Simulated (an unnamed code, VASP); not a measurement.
# SnS (Pnma): VASP beside the unnamed code, part 2 of 2

Aim: how closely do two programs agree when they are given the same cell, functional and k mesh? The cell is taken from a series of runs on this material, whose earlier steps may have relaxed, scaled, displaced or heated it; both programs get it as it stands.

VASP 6.6.1 and the unnamed code.

So far: Set-up; the unnamed code: relaxation of cell and atoms, PBE; VASP: relaxation of cell and atoms, PBE.

## (3) VASP: relaxation of cell and atoms, PBE (continued)

Level of this step: PBE; plane waves and PAW (Sn_d, S) (VASP).

Numbers of over 12 decimals in the logs are rounded to 6 here.

Parts of OUTCAR (step 3):

```text
ion  position               nearest neighbor table
   1  0.622  0.250  0.370-   8 2.63   6 2.65   6 2.65   2 3.60   2 3.60
   2  0.378  0.750  0.630-   7 2.63   5 2.65   5 2.65   1 3.60   1 3.60
   3  0.878  0.750  0.870-   6 2.63   8 2.65   8 2.65   4 3.60   4 3.60
   4  0.122  0.250  0.130-   5 2.63   7 2.65   7 2.65   3 3.60   3 3.60
   5  0.347  0.250  0.011-   4 2.63   2 2.65   2 2.65
   6  0.653  0.750  0.989-   3 2.63   1 2.65   1 2.65
   7  0.153  0.750  0.511-   2 2.63   4 2.65   4 2.65
   8  0.847  0.250  0.489-   1 2.63   3 2.65   3 2.65

  LATTYP: Found a simple orthorhombic cell.
 ALAT       =     3.9568550000
 B/A-ratio  =     1.1455590362
 C/A-ratio  =     2.8790590001

 Subroutine GETGRP returns: Found  8 space group operations
 (whereof  2 operations were pure point group operations)

The static configuration has the point symmetry S_2 .
 The point group associated with its full space group is D_2h.

 Found     32 irreducible k-points:

   k-points           NKPTS =     32   k-points in BZ     NKDIM =     32   number of bands    NBANDS=     49

   dimension x,y,z NGX =    84 NGY =   30 NGZ =   36
   dimension x,y,z NGXF=   168 NGYF=   60 NGZF=   72

   ENCUT  =  500.0 eV  36.75 Ry    6.06 a.u.  20.77  7.21  8.26*2*pi/ulx,y,z

   NELECT =      80.0000    total number of electrons

 k-points in reciprocal lattice and weights: Automatic mesh
   0.00000000  0.00000000  0.00000000       0.008
   0.33333333  0.00000000  0.00000000       0.016
   0.00000000  0.14285714  0.00000000       0.016
   0.33333333  0.14285714  0.00000000       0.032
   0.00000000  0.28571429  0.00000000       0.016
   0.33333333  0.28571429  0.00000000       0.032
   0.00000000  0.42857143  0.00000000       0.016
   0.33333333  0.42857143  0.00000000       0.032
   0.00000000  0.00000000  0.16666667       0.016
[...]
0.00000000  0.42857143  0.50000000       0.016
   0.33333333  0.42857143  0.50000000       0.032

 average (electrostatic) potential at core
       1-101.2758       2-101.2758       3-101.2757       4-101.2757       5 -85.7093
       6 -85.7093       7 -85.7093       8 -85.7093

 E-fermi :   5.9875

 k-point     1 :       0.0000    0.0000    0.0000
  band No.  band energies     occupation
    ...
     36       3.5399      2.00000
     37       3.7567      2.00000
     38       4.4070      2.00000
     39       4.8076      2.00000
     40       5.0683      2.00000
     41       6.6072      0.00000
     42       8.4883      0.00000
     43       8.5001      0.00000
     44       8.5006      0.00000
     45       8.8690      0.00000
    ...

 k-point     2 :       0.3333    0.0000    0.0000
  band No.  band energies     occupation
    ...
     36       3.4647      2.00000
     37       3.6698      2.00000
     38       3.7489      2.00000
     39       4.9049      2.00000
     40       5.0296      2.00000
     41       7.5318      0.00000
     42       8.2687      0.00000
     43       8.3233      0.00000
     44       8.5274      0.00000
     45       9.1878      0.00000
    ...

 k-point     3 :       0.0000    0.1429    0.0000
  band No.  band energies     occupation
    ...
     36       3.5891      2.00000
     37       3.7467      2.00000
     38       4.7485      2.00000
     39       4.8012      2.00000
     40       4.9961      2.00000
     41       6.7654      0.00000
     42       7.9181      0.00000
     43       8.5483      0.00000
     44       8.7187      0.00000
     45       8.8585      0.00000
    ...

  Total        0.0375349     -0.0367272     -0.0162044      0.0000000      0.0000000      0.0000000
  in kB        0.2939322     -0.2876071     -0.1268948      0.0000000      0.0000000      0.0000000
  external PRESSURE =      -0.0401899 kB  Pullay stress =       0.0000000 kB

  energy-cutoff  :      500.00
  volume of cell :      204.60
      direct lattice vectors                 reciprocal lattice vectors
    11.438090369  0.000000000  0.000000000     0.087427181  0.000000000  0.000000000
     0.000000000  4.026101367 -0.000000000     0.000000000  0.248379241  0.000000000
     0.000000000 -0.000000000  4.442835378     0.000000000  0.000000000  0.225081488

 POSITION                                       TOTAL-FORCE (eV/Angst)
 -----------------------------------------------------------------------------------
      7.11055      1.00653      1.65825         0.000306      0.000000     -0.001474
      4.32754      3.01958      2.78459        -0.000306     -0.000000      0.001474
     10.04659      3.01958      3.87966        -0.000306      0.000000     -0.001474
      1.39150      1.00653      0.56317         0.000306     -0.000000      0.001474
      4.00378      1.00653      0.09236        -0.000545     -0.000000      0.003948
      7.43431      3.01958      4.35047         0.000545      0.000000     -0.003948
      1.71527      3.01958      2.31378         0.000545     -0.000000      0.003948
      9.72282      1.00653      2.12906        -0.000545      0.000000     -0.003948
 -----------------------------------------------------------------------------------
    total drift:                                0.001673      0.001073     -0.000515

  FREE ENERGIE OF THE ION-ELECTRON SYSTEM (eV)
  ---------------------------------------------------
  free  energy   TOTEN  =       -35.4609439926 eV

  energy  without entropy=      -35.4609439926  energy(sigma->0) =      -35.46094399

 reached required accuracy - stopping structural energy minimisation

 total charge
# of ion       s       p       d       tot
------------------------------------------
    1        1.348   0.724   9.999  12.071
    2        1.348   0.724   9.999  12.071
    3        1.348   0.724   9.999  12.071
    4        1.348   0.724   9.999  12.071
    5        1.353   2.337   0.000   3.689
    6        1.353   2.337   0.000   3.689
    7        1.353   2.337   0.000   3.689
    8        1.353   2.337   0.000   3.689
--------------------------------------------------
tot         10.804  12.241  39.996  63.042

[... 3 further parts left out ...]
```

CONTCAR:

```
SnS
   1.00000000000000
    11.4380903686364359    0.0000000000000000    0.0000000000000000
     0.0000000000000000    4.0261013673521369   -0.0000000000000000
     0.0000000000000000   -0.0000000000000000    4.4428353779965022
  Sn              S
     4     4
Direct
     0.6216551768073354    0.2500000631999981    0.3732408433796980
     0.3783448231926644    0.7499999368000019    0.6267591566203018
     0.8783447792926627    0.7499999368000019    0.8732407330796980
     0.1216552207073373    0.2500000631999981    0.1267590463203017
     0.3500390963159606    0.2500000631999981    0.0207884519971457
     0.6499608158840426    0.7499999368000019    0.9792113274028539
     0.1499608597840375    0.7499999368000019    0.5207885622971459
     0.8500391402159626    0.2500000631999981    0.4792114377028541
```

## (4) Differences

Known differences besides the potentials themselves: the cutoff is 420 eV in the unnamed code and 500 eV in VASP; the unnamed code adds a Pulay correction to the stress that steers its cell, VASP none. Total energies have different zeros and are not compared.

Compared:

```csv
quantity,unnamed code,VASP,difference
volume (Å³),205.34,204.60,+0.36 %
"edge a after relaxation, in the typed setting (Å)",11.459,11.438,+0.18 %
"edge b after relaxation, in the typed setting (Å)",4.023,4.026,-0.08 %
"edge c after relaxation, in the typed setting (Å)",4.454,4.443,+0.26 %
```

## (5) Results

```
difference in volume (relaxation of cell and atoms, PBE) : 0.36 %
```

The difference in volume is 0.36 % (relaxation of cell and atoms, PBE), within the 1.2 % picked in this series as the mark of a large difference, as far as the stopping tolerances let one tell. How closely two codes agree says nothing of how well the functional describes the real material.

What the underlying runs cost (cell relaxation, PBE, SnS, 8 atoms, k-mesh 3×7×6), on shared hosts:

| program | cutoff | hardware | wall time |
| --- | --- | --- | --- |
| VASP | 500 eV | 2 MPI ranks of Intel Xeon Platinum 8488C (Sapphire Rapids) | not given |
| unnamed code | 420 eV | 1 thread of Arm Neoverse V2 | 87 s |

[Lines on the potential files, build, host, timing and source positions are cut from VASP's logs without a mark.]

[Logs are printed without paths, hosts, clocks, repeated set-up lines and the standing remarks that a program may print on its own settings, such as how far it seeks lower states.]

[Hosts, paths, dates, database ids (printed as entryN), source tags and the programs' standing remarks are cut or masked in the printed files.]

[VASP runs that did not converge can be left out without a line of their own.]
